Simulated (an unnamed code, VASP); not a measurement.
# Cross-check of Sc between VASP and the unnamed code, part 2 of 2

Wanted: the spread between two codes on one cell, functional and k mesh. The cell is taken from a series of runs on this material, whose earlier steps may have relaxed, scaled, displaced or heated it; both programs get it as it stands.

VASP 6.6.1 and the unnamed code.

So far: Starting point; VASP: zone-centre phonons, LDA, pair 1; the unnamed code: zone-centre phonons, LDA, pair 1; Differences.

## 5. The unnamed code: zone-centre phonons, LDA, pair 2

Level of this step: the unnamed code beside VASP: Kohn-Sham DFT, plane waves, LDA (unnamed code).

Second derivatives magnify differences that forces hide, and they need a tight electronic threshold. The cell compared in this pair holds 47.62 Å³, against 46.97 Å³ for the pair before.

The cell is taken from a series of runs on this material, whose earlier steps may have relaxed, scaled, displaced or heated it; both programs get it as it stands.

File input.yaml:

```yaml
crystal:
  lattice:
    - [3.3596668418, 0.0, 0.0]
    - [-1.6798334209, 2.9095568333, 0.0]
    - [0.0, 0.0, 4.8720487601]
  atoms:
    - { symbol: Sc, position: [0.3333333333, 0.6666666667, 0.25] }
    - { symbol: Sc, position: [0.6666666667, 0.3333333333, 0.75] }
kpoints:
  mp_grid: { grid: [15, 15, 8] }
hamiltonian:
  xc: lda
  pseudopotentials: { kind: paw, paw: { folder: soft_1 }, xc_functional: pbe }
scf:
  occupations: { method: methfessel_paxton, width: 0.2 }
output:
  eigenvalues: true
phonons:
  method: dfpt
```

Command:

```bash
$ dft run input.yaml --threads 4 --pin off --max-ram 10240MiB --backend cpu --events-out ev --progress --plain --runs-dir out
```

Numbers of over 12 decimals in the logs are rounded to 6 here.

The program printed:

```text
[...]
Crystal: 2 atoms, lattice volume = 47.625 Å³
Basis set: ecut = 420 eV, 917 PW (Γ), exchange–correlation on 48×48×72 points (8 copies of the dense FFT grid, shifted against one another)
Bands: 15, of which v1, the nominal top of the filled ones, is band 11 counted from 1 (10 counted from 0)
Symmetry: 24 space group operations
k-points: 320 of 1800 (irreducible under 4 space group operations, time reversal used)
[...]
k-point 1: bands = [... 7 lower, -18.2312, 4.2312, 7.5387, 10.4282, 10.6003, 10.6003, 11.1915, 11.1915]
  k-point 2: bands = [... 7 lower, -18.2958, 4.5855, 7.2007, 10.2014, 10.4664, 10.4664, 10.9537, 10.9537]
  k-point 319: bands = [... 7 lower, -18.3042, 7.8782, 7.8782, 9.3692, 9.3692, 10.0077, 10.0077, 11.4364]
[...]
ASR residual: 8.366e-5 → 0.000e0 eV/Å²; symmetrization residual: 3.204e-13 eV/Å²
  ASR residual per site (eV/Å²): 8.37e-5 8.37e-5
  Γ frequencies (cm⁻¹): 0.00 0.00 0.00 144.33 144.33 251.66
[...]
[key lines of the parts left out:]
SCF converged after 8 iterations
Free energy (F): -4177.971343 eV
Fermi energy:    9.212513 eV
```

It took 53 s on 4 threads of Intel Xeon at 2.50GHz (Skylake/Cascade Lake), shared host; peak memory 1 GiB.

## 6. VASP: zone-centre phonons, LDA, pair 2

The same cell, functional (in two slightly different forms), mesh and smearing now go to VASP, with its own data sets.

File INCAR:

```
SYSTEM = Sc
PREC = Accurate
ENCUT = 500
EDIFF = 1E-08
NELM = 120
ISMEAR = 1
SIGMA = 0.2
LREAL = .FALSE.
ALGO = Normal
GGA = PW92
NBANDS = 17
LASPH = .TRUE.
LORBIT = 11
LWAVE = .FALSE.
LCHARG = .FALSE.
ISIF = 2
IBRION = 8
GGA_COMPAT = .FALSE.
KPAR = 2
```

File POSCAR:

```
Sc
1.0
    3.3596668418      0.0000000000      0.0000000000
   -1.6798334209      2.9095568333      0.0000000000
    0.0000000000      0.0000000000      4.8720487601
Sc
2
Direct
    0.3333333334      0.6666666668      0.2500000000
    0.6666666668      0.3333333334      0.7500000000
```

File KPOINTS:

```
Automatic mesh
0
Gamma
15 15 8
0 0 0
```

PAW data sets: Sc_sv (LDA family, release 64).

Command:

```bash
$ mpirun -np 2 vasp_std
```

The program printed:

```text
[banner, memory and clock lines left out]
running    2 mpi-ranks, on    1 nodes
[...]
[... a notice as in an earlier step ...]

 LDA part: xc-table for (Slater(with rela. corr.)+PW92), standard interpolation
 POSCAR, INCAR and KPOINTS ok, starting setup
[...]
entering main loop
       N       E                     dE             d eps       ncg     rms          rms(c)
DAV:   1     0.357198687455E+03    0.35720E+03   -0.10704E+04  4614   0.137E+03
DAV:   2     0.537107761536E+01   -0.35183E+03   -0.34512E+03  6079   0.590E+02
DAV:   3    -0.144078183383E+02   -0.19779E+02   -0.19047E+02  7767   0.173E+02
DAV:   4    -0.147282623809E+02   -0.32044E+00   -0.31631E+00  6737   0.195E+01
[...]
DAV:  10    -0.133702420830E+02   -0.22780E-04   -0.81435E-05  7388   0.138E-01    0.336E-03
DAV:  11    -0.133702425528E+02   -0.46975E-06   -0.13620E-06  7206   0.126E-02    0.951E-04
DAV:  12    -0.133702425564E+02   -0.36648E-08   -0.78786E-08  6877   0.444E-03
   1 F= -.13370243E+02 E0= -.13369289E+02  d E =-.286031E-02
[...]
RMM:  22    -0.730569707732E+00   -0.12849E-08   -0.12180E-06 47243   0.123E-02    0.548E-07
RMM:  23    -0.730569707545E+00    0.18758E-09   -0.11734E-06 47807   0.123E-02    0.626E-07
RMM:  24    -0.730569709386E+00   -0.18419E-08   -0.11089E-06 48222   0.123E-02    0.552E-07
 first order change of Fermi-energy   0.16158E-04
 force on displaced ion       1 direction 1 :  -1.756  -0.002   0.000
 Linear response progress:
  Degree of freedom:   2/  2
       N       E                     dE             d eps       ncg     rms          rms(c)
RMM:   1    -0.782848529913E+00   -0.78285E+00   -0.10125E+02  6626   0.296E+02
RMM:   2    -0.784758898618E+00   -0.19104E-02   -0.19950E-01 10663   0.525E+00    0.126E-01
RMM:   3    -0.786100889537E+00   -0.13420E-02   -0.76825E-03 11134   0.947E-01    0.452E-02
RMM:   4    -0.785148889033E+00    0.95200E-03   -0.11914E-03 13362   0.277E-01    0.154E-02
[...]
RMM:  24    -0.784923578497E+00    0.58483E-09   -0.23320E-06 16444   0.137E-02    0.179E-06
RMM:  25    -0.784923575104E+00    0.33930E-08   -0.23085E-06 16465   0.137E-02    0.221E-06
RMM:  26    -0.784923573745E+00    0.13587E-08   -0.23283E-06 16684   0.137E-02    0.189E-06
 first order change of Fermi-energy   0.17205E-03
 force on displaced ion       1 direction 3 :  -0.000   0.000  -5.272
 Linear response finished
```

OUTCAR, selected parts (step 6):

```text
  Total       -1.4098770     -1.4098770      0.0097826      0.0000000      0.0000000     -0.0000000
  in kB      -47.4304359    -47.4304359      0.3291031      0.0000000      0.0000000     -0.0000000
  external PRESSURE =     -31.5105896 kB  Pullay stress =       0.0000000 kB

 POSITION                                       TOTAL-FORCE (eV/Angst)
 -----------------------------------------------------------------------------------
      0.00000      1.93970      1.21801        -0.000000      0.000000      0.000000
      1.67983      0.96985      3.65404         0.000000     -0.000000      0.000000
 -----------------------------------------------------------------------------------
    total drift:                               -0.000000     -0.000000      0.000000

[... 1 part as in an earlier step ...]

[... 1 further part left out ...]
```

## 7. Differences

Both answers:

```
                  quantity  unnamed  VASP  difference
optical mode 1 to 2 (cm⁻¹)   144.3  145.7     -0.97 %
     optical mode 3 (cm⁻¹)   251.7  252.5     -0.35 %
```

Modes are paired by rising frequency, not by their patterns, so a pair may set unlike modes beside each other; they are those without the splitting of longitudinal modes.

## 8. Summary of results

| Property | Result |
| --- | --- |
| r.m.s. difference of the optical zone-centre modes, each program's sorted by frequency (zone-centre phonons, LDA, pair 1) | 1.3 cm⁻¹ |
| difference in optical mode 1 to 2 (zone-centre phonons, LDA, pair 1) | -1.1 % |
| r.m.s. difference of the optical zone-centre modes, each program's sorted by frequency (zone-centre phonons, LDA, pair 2) | 1.3 cm⁻¹ |
| difference in optical mode 1 to 2 (zone-centre phonons, LDA, pair 2) | -1.0 % |

In words: The r.m.s. difference of the optical zone-centre modes, each program's sorted by frequency is 1.3 cm⁻¹ (zone-centre phonons, LDA, pair 1). Among the rows given in per cent, the largest difference of the zone-centre phonons, LDA, pair 1 pair is in optical mode 1 to 2, -1.1 %. Among the rows given in per cent, the largest difference of the zone-centre phonons, LDA, pair 2 pair is in optical mode 1 to 2, -1.0 %. Such differences can come from data sets, numerical settings and the points named under the comparisons, not from the functional's error against experiment.

[Lines on the potential files, build, host, timing and source positions are cut from VASP's logs without a mark.]

[Logs are printed without paths, hosts, clocks, repeated set-up lines and the standing remarks that a program may print on its own settings, such as how far it seeks lower states.]

[Hosts, paths, dates, database ids (printed as entryN), source tags and the programs' standing remarks are cut or masked in the printed files.]

[VASP runs that did not converge can be left out without a line of their own.]
